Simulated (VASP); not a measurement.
# LiMg6GaO8 (P4/mmm) in VASP: electric field gradients with r2SCAN

Aim: the electric field gradients of LiMg6GaO8 with r2SCAN.

Everything below comes from runs of VASP 6.6.1. Logs are shortened: lines on timing, memory, paths and dates and some standing lists are left out, and cuts for length are marked.

**1. The cell of the first run**

The structure is tetragonal, space group P4/mmm (No. 123). Conventional cell: a = 4.246 Å, b = 4.246 Å, c = 8.473 Å, α = 90.00°, β = 90.00°, γ = 90.00°. Li (site symmetry 4/mmm) has 6 O at 2.12 to 2.31 Å within 2.8 Å. Mg (site symmetry 4/mmm) has 6 O at 2.12 to 2.15 Å within 2.8 Å. Mg (site symmetry 4/mmm) has 6 O at 2.09 to 2.12 Å within 2.8 Å. Mg (site symmetry 2mm) has 6 O at 2.02 to 2.21 Å within 2.7 Å. Within 2.5 Å of Ga (site symmetry 4/mmm) lie 6 O at 1.92 to 2.12 Å. O (site symmetry 4mm) has 1 Ga at 1.92 Å and 4 Mg at 2.14 Å and 1 Li at 2.31 Å within 2.5 Å. O (site symmetry 4mm) has 6 Mg at 2.09 to 2.15 Å within 2.8 Å. O (site symmetry mmm) has 4 Mg at 2.02 to 2.12 Å and 2 Li at 2.12 Å within 2.7 Å.

**2. Electric field gradients, r2SCAN**

File POSCAR:

```
LiMg6GaO8
1.0
    4.2457925400      0.0000000000      0.0000000000
    0.0000000000      4.2457925400      0.0000000000
    0.0000000000      0.0000000000      8.4730067400
Li Mg Ga O
1 6 1 8
Direct
    0.0000000000      0.0000000000      0.0000000000
    0.5000000000      0.5000000000      0.0000000000
    0.5000000000      0.5000000000      0.5000000000
    0.0000000000      0.5000000000      0.2386367400
    0.0000000000      0.5000000000      0.7613632600
    0.5000000000      0.0000000000      0.2386367400
    0.5000000000      0.0000000000      0.7613632600
    0.0000000000      0.0000000000      0.5000000000
    0.0000000000      0.0000000000      0.2730984900
    0.0000000000      0.0000000000      0.7269015100
    0.5000000000      0.5000000000      0.2534592500
    0.5000000000      0.5000000000      0.7465407500
    0.0000000000      0.5000000000      0.0000000000
    0.0000000000      0.5000000000      0.5000000000
    0.5000000000      0.0000000000      0.0000000000
    0.5000000000      0.0000000000      0.5000000000
```

File INCAR.step1:

```
SYSTEM = LiMg6GaO8
ALGO = Normal
EDIFF = 1E-4
ENCUT = 520
GGA = PE
ISMEAR = -1
LASPH = .TRUE.
LCHARG = .FALSE.
LREAL = Auto
LWAVE = .TRUE.
NBANDS = 52
NELM = 100
PREC = Accurate
SIGMA = 0.02
```

File INCAR.step2:

```
SYSTEM = LiMg6GaO8
ALGO = Normal
EDIFF = 1E-8
ENCUT = 520
ISIF = 2
ISMEAR = -1
ISTART = 1
LASPH = .TRUE.
LCHARG = .FALSE.
LEFG = .TRUE.
LMIXTAU = .TRUE.
LREAL = Auto
LWAVE = .FALSE.
METAGGA = R2SCAN
NBANDS = 52
NELM = 100
PREC = Accurate
SIGMA = 0.02
```

File KPOINTS:

```
k-points
0
G
  6 6 3
  0 0 0
```

Potentials or basis: VASP PAW PBE potentials, release 64 (Li_sv, Mg, Ga_d, O).

Command:

```console
> cat potpaw_PBE.64/Li_sv/POTCAR potpaw_PBE.64/Mg/POTCAR potpaw_PBE.64/Ga_d/POTCAR potpaw_PBE.64/O/POTCAR > POTCAR
> cp INCAR.step1 INCAR
> mpirun -np 1 vasp_std > vasp.out
> cp INCAR.step2 INCAR
> mpirun -np 1 vasp_std > vasp.out
```

OUTCAR:

```text
SYSTEM = LiMg6GaO8
   EDIFF = 1E-8
   ENCUT = 520
   ISIF = 2
   ISMEAR = -1
   ISTART = 1
   LASPH = .TRUE.
   LREAL = Auto
   METAGGA = R2SCAN
   NELM = 100
   PREC = Accurate

 ion  position               nearest neighbor table
   1  0.000  0.000  0.000-  13 2.12  15 2.12  13 2.12  15 2.12   4 2.93   5 2.93   4 2.93   5 2.93
                             6 2.93   6 2.93   7 2.93   7 2.93   2 3.00   2 3.00   2 3.00   2 3.00
   2  0.500  0.500  0.000-  13 2.12  15 2.12  15 2.12  13 2.12  11 2.15  12 2.15   6 2.93   7 2.93
                             6 2.93   7 2.93   4 2.93   4 2.93   5 2.93   5 2.93   1 3.00   1 3.00
   3  0.500  0.500  0.500-  11 2.09  12 2.09  14 2.12  16 2.12  16 2.12  14 2.12   8 3.00   8 3.00
                             8 3.00   8 3.00   7 3.07   5 3.07   6 3.07   4 3.07   5 3.07   7 3.07
   4  0.000  0.500  0.239-  13 2.02  11 2.13  11 2.13   9 2.14   9 2.14  14 2.21   1 2.93   1 2.93
                             2 2.93   2 2.93   6 3.00   6 3.00   6 3.00   6 3.00   3 3.07   8 3.07
   5  0.000  0.500  0.761-  13 2.02  12 2.13  12 2.13  10 2.14  10 2.14  14 2.21   1 2.93   1 2.93
                             2 2.93   2 2.93   7 3.00   7 3.00   7 3.00   7 3.00   3 3.07   8 3.07
   6  0.500  0.000  0.239-  15 2.02  11 2.13  11 2.13   9 2.14   9 2.14  16 2.21   2 2.93   1 2.93
                             1 2.93   2 2.93   4 3.00   4 3.00   4 3.00   4 3.00   8 3.07   8 3.07
   7  0.500  0.000  0.761-  15 2.02  12 2.13  12 2.13  10 2.14  10 2.14  16 2.21   2 2.93   1 2.93
                             1 2.93   2 2.93   5 3.00   5 3.00   5 3.00   5 3.00   8 3.07   8 3.07
   8  0.000  0.000  0.500-   9 1.92  10 1.92  14 2.12  16 2.12  14 2.12  16 2.12   3 3.00   3 3.00
                             3 3.00   3 3.00   4 3.07   5 3.07   5 3.07   6 3.07   6 3.07   7 3.07
   9  0.000  0.000  0.273-   8 1.92   6 2.14   4 2.14   4 2.14   6 2.14
  10  0.000  0.000  0.727-   8 1.92   7 2.14   5 2.14   5 2.14   7 2.14
  11  0.500  0.500  0.253-   3 2.09   4 2.13   6 2.13   6 2.13   4 2.13   2 2.15
  12  0.500  0.500  0.747-   3 2.09   5 2.13   7 2.13   7 2.13   5 2.13   2 2.15
  13  0.000  0.500  0.000-   4 2.02   5 2.02   1 2.12   2 2.12   1 2.12   2 2.12
  14  0.000  0.500  0.500-   3 2.12   8 2.12   8 2.12   3 2.12   5 2.21   4 2.21
  15  0.500  0.000  0.000-   6 2.02   7 2.02   1 2.12   2 2.12   2 2.12   1 2.12
  16  0.500  0.000  0.500-   3 2.12   8 2.12   3 2.12   8 2.12   7 2.21   6 2.21

  LATTYP: Found a simple tetragonal cell.
 ALAT       =     4.2457925400
 C/A-ratio  =     1.9956242940

  Lattice vectors:

 A1 = (   4.2457925400,   0.0000000000,   0.0000000000)
 A2 = (   0.0000000000,   4.2457925400,   0.0000000000)
 A3 = (   0.0000000000,   0.0000000000,   8.4730067400)

Analysis of symmetry for initial positions (statically):
=====================================================================
 Subroutine PRICEL returns:
 Original cell was already a primitive cell.

 Routine SETGRP: Setting up the symmetry group for a
 simple tetragonal supercell.

 Subroutine GETGRP returns: Found 16 space group operations
 (whereof 16 operations were pure point group operations)
 out of a pool of 16 trial point group operations.

The static configuration has the point symmetry D_4h.

Analysis of symmetry for dynamics (positions and initial velocities):
=====================================================================
 Subroutine PRICEL returns:
 Original cell was already a primitive cell.

 Routine SETGRP: Setting up the symmetry group for a
 simple tetragonal supercell.

 Subroutine GETGRP returns: Found 16 space group operations
 (whereof 16 operations were pure point group operations)
 out of a pool of 16 trial point group operations.

The dynamic configuration has the point symmetry D_4h.

 Subroutine INISYM returns: Found 16 space group operations
 (whereof 16 operations are pure point group operations),
 and found     1 'primitive' translations

----------------------------------------------------------------------------------------

                                     Primitive cell

  volume of cell :     152.7408

  direct lattice vectors                    reciprocal lattice vectors
     4.245792540  0.000000000  0.000000000     0.235527287  0.000000000  0.000000000
     0.000000000  4.245792540  0.000000000     0.000000000  0.235527287  0.000000000
     0.000000000  0.000000000  8.473006740     0.000000000  0.000000000  0.118021858

  length of vectors
     4.245792540  4.245792540  8.473006740     0.235527287  0.235527287  0.118021858

  position of ions in fractional coordinates (direct lattice)
     0.000000000  0.000000000  0.000000000
     0.500000000  0.500000000  0.000000000
     0.500000000  0.500000000  0.500000000
     0.000000000  0.500000000  0.238636740
     0.000000000  0.500000000  0.761363260
     0.500000000  0.000000000  0.238636740
[... 8 lines left out ...]
     0.500000000  0.000000000  0.000000000
     0.500000000  0.000000000  0.500000000

  ion indices of the primitive-cell ions
   primitive index   ion index
                 1           1
                 2           2
                 3           3
                 4           4
                 5           5
[... 77 lines left out ...]
   NELM   =    100;   NELMIN=  2; NELMDL=  0     # of ELM steps
   EDIFF  = 0.1E-07   stopping-criterion for ELM
   LREAL  =      T    real-space projection
   EDIFFG = 0.1E-06   stopping-criterion for IOM
   NSW    =      0    number of steps for IOM
   IBRION =     -1    ionic relax: 0-MD 1-quasi-New 2-CG
   NFREE  =      0    steps in history (QN), initial steepest desc. (CG)
   ISIF   =      2    stress and relaxation
   ISYM   =      2    0-nonsym 1-usesym 2-fastsym
   POTIM  = 0.5000    time-step for ionic-motion
   TEBEG  =    0.0;   TEEND  =   0.0 temperature during run
   PSTRESS=    0.0 pullay stress
   NELECT =      76.0000    total number of electrons
   NUPDOWN=      -1.0000    fix difference up-down
   EMIN   =  10.00;   EMAX   =-10.00  energy-range for DOS
   EFERMI =   0.00;   METHOD = LEGACY
   ISMEAR =    -1;   SIGMA  =   0.02  broadening in eV -4-tet -1-fermi 0-gaus
   EFERMI_NEDOS =   21; number of points for ismear=-14 and -15
   IALGO  =     38    algorithm
   IMIX   =      4    mixing-type and parameters
     AMIX     =   0.40;   BMIX     =  1.00
     AMIX_MAG =   1.60;   BMIX_MAG =  1.00
  volume/ion in A,a.u.               =       9.55        64.42
  Fermi-wavevector in a.u.,A,eV,Ry     =   1.297262  2.451470 22.897087  1.682888
  Thomas-Fermi vector in A             =   2.428666
   LORBIT       =      0    0 simple, 1 ext, 2 COOP (PROOUT), +10 PAW based schemes
   METAGGA = R2SCAN    functional components
   LHFCALC =     F    Hartree Fock is set to
   AEXX    =    0.0000 exact exchange contribution
   IVDW    =     0    specifies the selected vdW correction
   LEPSILON=     F    determine dielectric tensor
   LRPA    =     F    only Hartree local field effects (RPA)
 non-spin polarized calculation
  energy-cutoff  :      520.00
  volume of cell :      152.74
 maximum number of plane-waves:      4167
 NGX is ok and might be reduce to    32
   NGX = 15   NGY = 15   NGZ = 31

 number of electron      75.9999942 magnetization

 Free energy of the ion-electron system (eV)
  ---------------------------------------------------
  ext. energy  EPLUGINS =         0.00000000
  ---------------------------------------------------
  free energy    TOTEN  =      -130.86285562 eV

  energy without entropy =     -130.86285562  energy(sigma->0) =     -130.86285562

 E-fermi :   4.1788     XC(G=0): -11.6059

 val. band max:        3.6214682531   @ k =   0.5000   0.5000   0.0000
 cond. band min:       6.6596166752   @ k =   0.0000   0.0000   0.0000
 fundamental gap:      3.0381484220
 Fermi energy:         4.1788288972

 k-point     1 :       0.0000    0.0000    0.0000
  band No.  band energies     occupation
      1     -41.0124      2.00000
      2     -16.2258      2.00000
      3     -15.1639      2.00000
      4     -15.0554      2.00000
      5     -15.0290      2.00000
      6     -14.3308      2.00000
[... 1049 lines left out ...]
     49      15.6487      0.00000
     50      15.6487      0.00000
 [bands above 50 left out]

------------------------ aborting loop because EDIFF is reached ----------------------------------------

  FORCE on cell =-STRESS in cart. coord.  units (eV):
  Direction    XX          YY          ZZ          XY          YZ          ZX
  --------------------------------------------------------------------------------------
  -------------------------------------------------------------------------------------
  Total       -6.4593268     -6.4593268     -5.9150329      0.0000000      0.0000000     -0.0000000
  in kB      -67.7552185    -67.7552185    -62.0458380      0.0000000      0.0000000     -0.0000000
  external PRESSURE =     -65.8520917 kB  Pullay stress =       0.0000000 kB

 VOLUME and BASIS-vectors are now :
 -----------------------------------------------------------------------------
  energy-cutoff  :      520.00
  volume of cell :      152.74
      direct lattice vectors                 reciprocal lattice vectors
     4.245792540  0.000000000  0.000000000     0.235527287  0.000000000  0.000000000
     0.000000000  4.245792540  0.000000000     0.000000000  0.235527287  0.000000000
     0.000000000  0.000000000  8.473006740     0.000000000  0.000000000  0.118021858

 POSITION                                       TOTAL-FORCE (eV/Angst)
 -----------------------------------------------------------------------------------
      0.00000      0.00000      0.00000        -0.000000     -0.000000      0.000000
      2.12290      2.12290      0.00000        -0.000000     -0.000000      0.000000
      2.12290      2.12290      4.23650        -0.000000     -0.000000      0.000000
      0.00000      2.12290      2.02197        -0.000000     -0.000000     -0.057038
      0.00000      2.12290      6.45104        -0.000000     -0.000000      0.057038
      2.12290      0.00000      2.02197        -0.000000     -0.000000     -0.057038
[... 8 lines left out ...]
      2.12290      0.00000      0.00000        -0.000000     -0.000000      0.000000
      2.12290      0.00000      4.23650        -0.000000     -0.000000      0.000000
 -----------------------------------------------------------------------------------
    total drift:                                0.000000      0.000000     -0.000000

  FREE ENERGIE OF THE ION-ELECTRON SYSTEM (eV)
  ---------------------------------------------------
  free  energy   TOTEN  =      -130.8628556173 eV

  energy  without entropy=     -130.8628556173  energy(sigma->0) =     -130.86285562

 Electric field gradients (V/A^2)
---------------------------------------------------------------------
 ion       V_xx      V_yy      V_zz      V_xy      V_xz      V_yz
---------------------------------------------------------------------
   1      -1.036    -1.036     2.073    -0.000    -0.000     0.000
   2      -2.674    -2.674     5.347    -0.000    -0.000     0.000
   3       3.498     3.498    -6.997    -0.000    -0.000    -0.000
   4      -0.404     5.234    -4.829     0.000    -0.000    -0.000
   5      -0.404     5.234    -4.829    -0.000     0.000     0.000
   6       5.234    -0.404    -4.829    -0.000    -0.000     0.000
[... 8 lines left out ...]
  15     -16.296     2.904    13.391    -0.000     0.000    -0.000
  16      64.076   -25.715   -38.361    -0.000     0.000     0.000
---------------------------------------------------------------------

 Electric field gradients after diagonalization (V/A^2)
 (convention: |V_zz| > |V_xx| > |V_yy|)
----------------------------------------------------------------------
 ion       V_xx      V_yy      V_zz     asymmetry (V_yy - V_xx)/ V_zz
----------------------------------------------------------------------
   1      -1.036    -1.036     2.073       0.000
   2      -2.674    -2.674     5.347       0.000
   3       3.498     3.498    -6.997       0.000
   4      -4.829    -0.404     5.234       0.846
   5      -4.829    -0.404     5.234       0.846
   6      -4.829    -0.404     5.234       0.846
[... 8 lines left out ...]
  15      13.391     2.904   -16.296       0.644
  16     -38.361   -25.715    64.076       0.197
----------------------------------------------------------------------

           NMR quadrupolar parameters

 Cq : quadrupolar parameter    Cq=e*Q*V_zz/h
 eta: asymmetry parameters     (V_yy - V_xx)/ V_zz
 Q  : nuclear electric quadrupole moment in mb (millibarn)
----------------------------------------------------------------------
 ion       Cq(MHz)       eta       Q (mb)
----------------------------------------------------------------------
   1       0.005       0.000       1.000
   2       0.013       0.000       1.000
   3      -0.017       0.000       1.000
   4       0.013       0.846       1.000
   5       0.013       0.846       1.000
   6       0.013       0.846       1.000
[... 8 lines left out ...]
  15      -0.039       0.644       1.000
  16       0.155       0.197       1.000
----------------------------------------------------------------------
```

Run time: 28 min. Hardware: 1 thread of AMD EPYC 7R43 (Zen 3), shared host; peak memory 0.28 GiB.

Results:

```yaml
Free_energy: -130.8629 eV
Largest_force: 0.216 eV/Å
Band_gap_on_the_k_mesh: 3.04 eV (least direct gap 3.50 eV)
Largest_electric_field_gradient_by_atom: Li +2.1; Mg +5.3, -7.0, +5.2 (each value once); Ga -107.6; O +53.7, -3.0, -16.3, +64.1 (each value once) V/Å²
```

Forces on the atoms (eV/Å):
```
Li   0.000  0.000  0.000
Mg   0.000  0.000  0.000
Mg   0.000  0.000  0.000
Mg   0.000  0.000 -0.057
Mg   0.000  0.000  0.057
Mg   0.000  0.000 -0.057
Mg   0.000  0.000  0.057
Ga   0.000  0.000  0.000
O    0.000  0.000  0.216
O    0.000  0.000 -0.216
O    0.000  0.000 -0.016
O    0.000  0.000  0.016
O    0.000  0.000  0.000
O    0.000  0.000  0.000
O    0.000  0.000  0.000
O    0.000  0.000  0.000
```

Electric field gradients, principal values (V/Å²):
```tsv
atom	least	middle	greatest (by size)
1 Li	-1.036	-1.036	2.073
2 Mg	-2.674	-2.674	5.347
3 Mg	3.498	3.498	-6.997
4 Mg	-0.404	-4.829	5.234
5 Mg	-0.404	-4.829	5.234
6 Mg	-0.404	-4.829	5.234
7 Mg	-0.404	-4.829	5.234
8 Ga	53.782	53.782	-107.565
9 O	-26.870	-26.870	53.740
10 O	-26.870	-26.870	53.740
11 O	1.520	1.520	-3.040
12 O	1.520	1.520	-3.040
13 O	2.904	13.391	-16.296
14 O	-25.715	-38.361	64.076
15 O	2.904	13.391	-16.296
16 O	-25.715	-38.361	64.076
```

Caveat: the cutoff is under 1.25 times the usual one of these potentials, so pressure, stress and relaxed cells hold a basis-set (Pulay) error; without QUAD_EFG the Cq values of the log hold for a quadrupole moment of 1 mb, not for the nuclei; the PAW data sets were made with another functional, which shifts forces and pressure a little; an odd mesh through Γ misses points on the zone boundary, where band edges can lie.
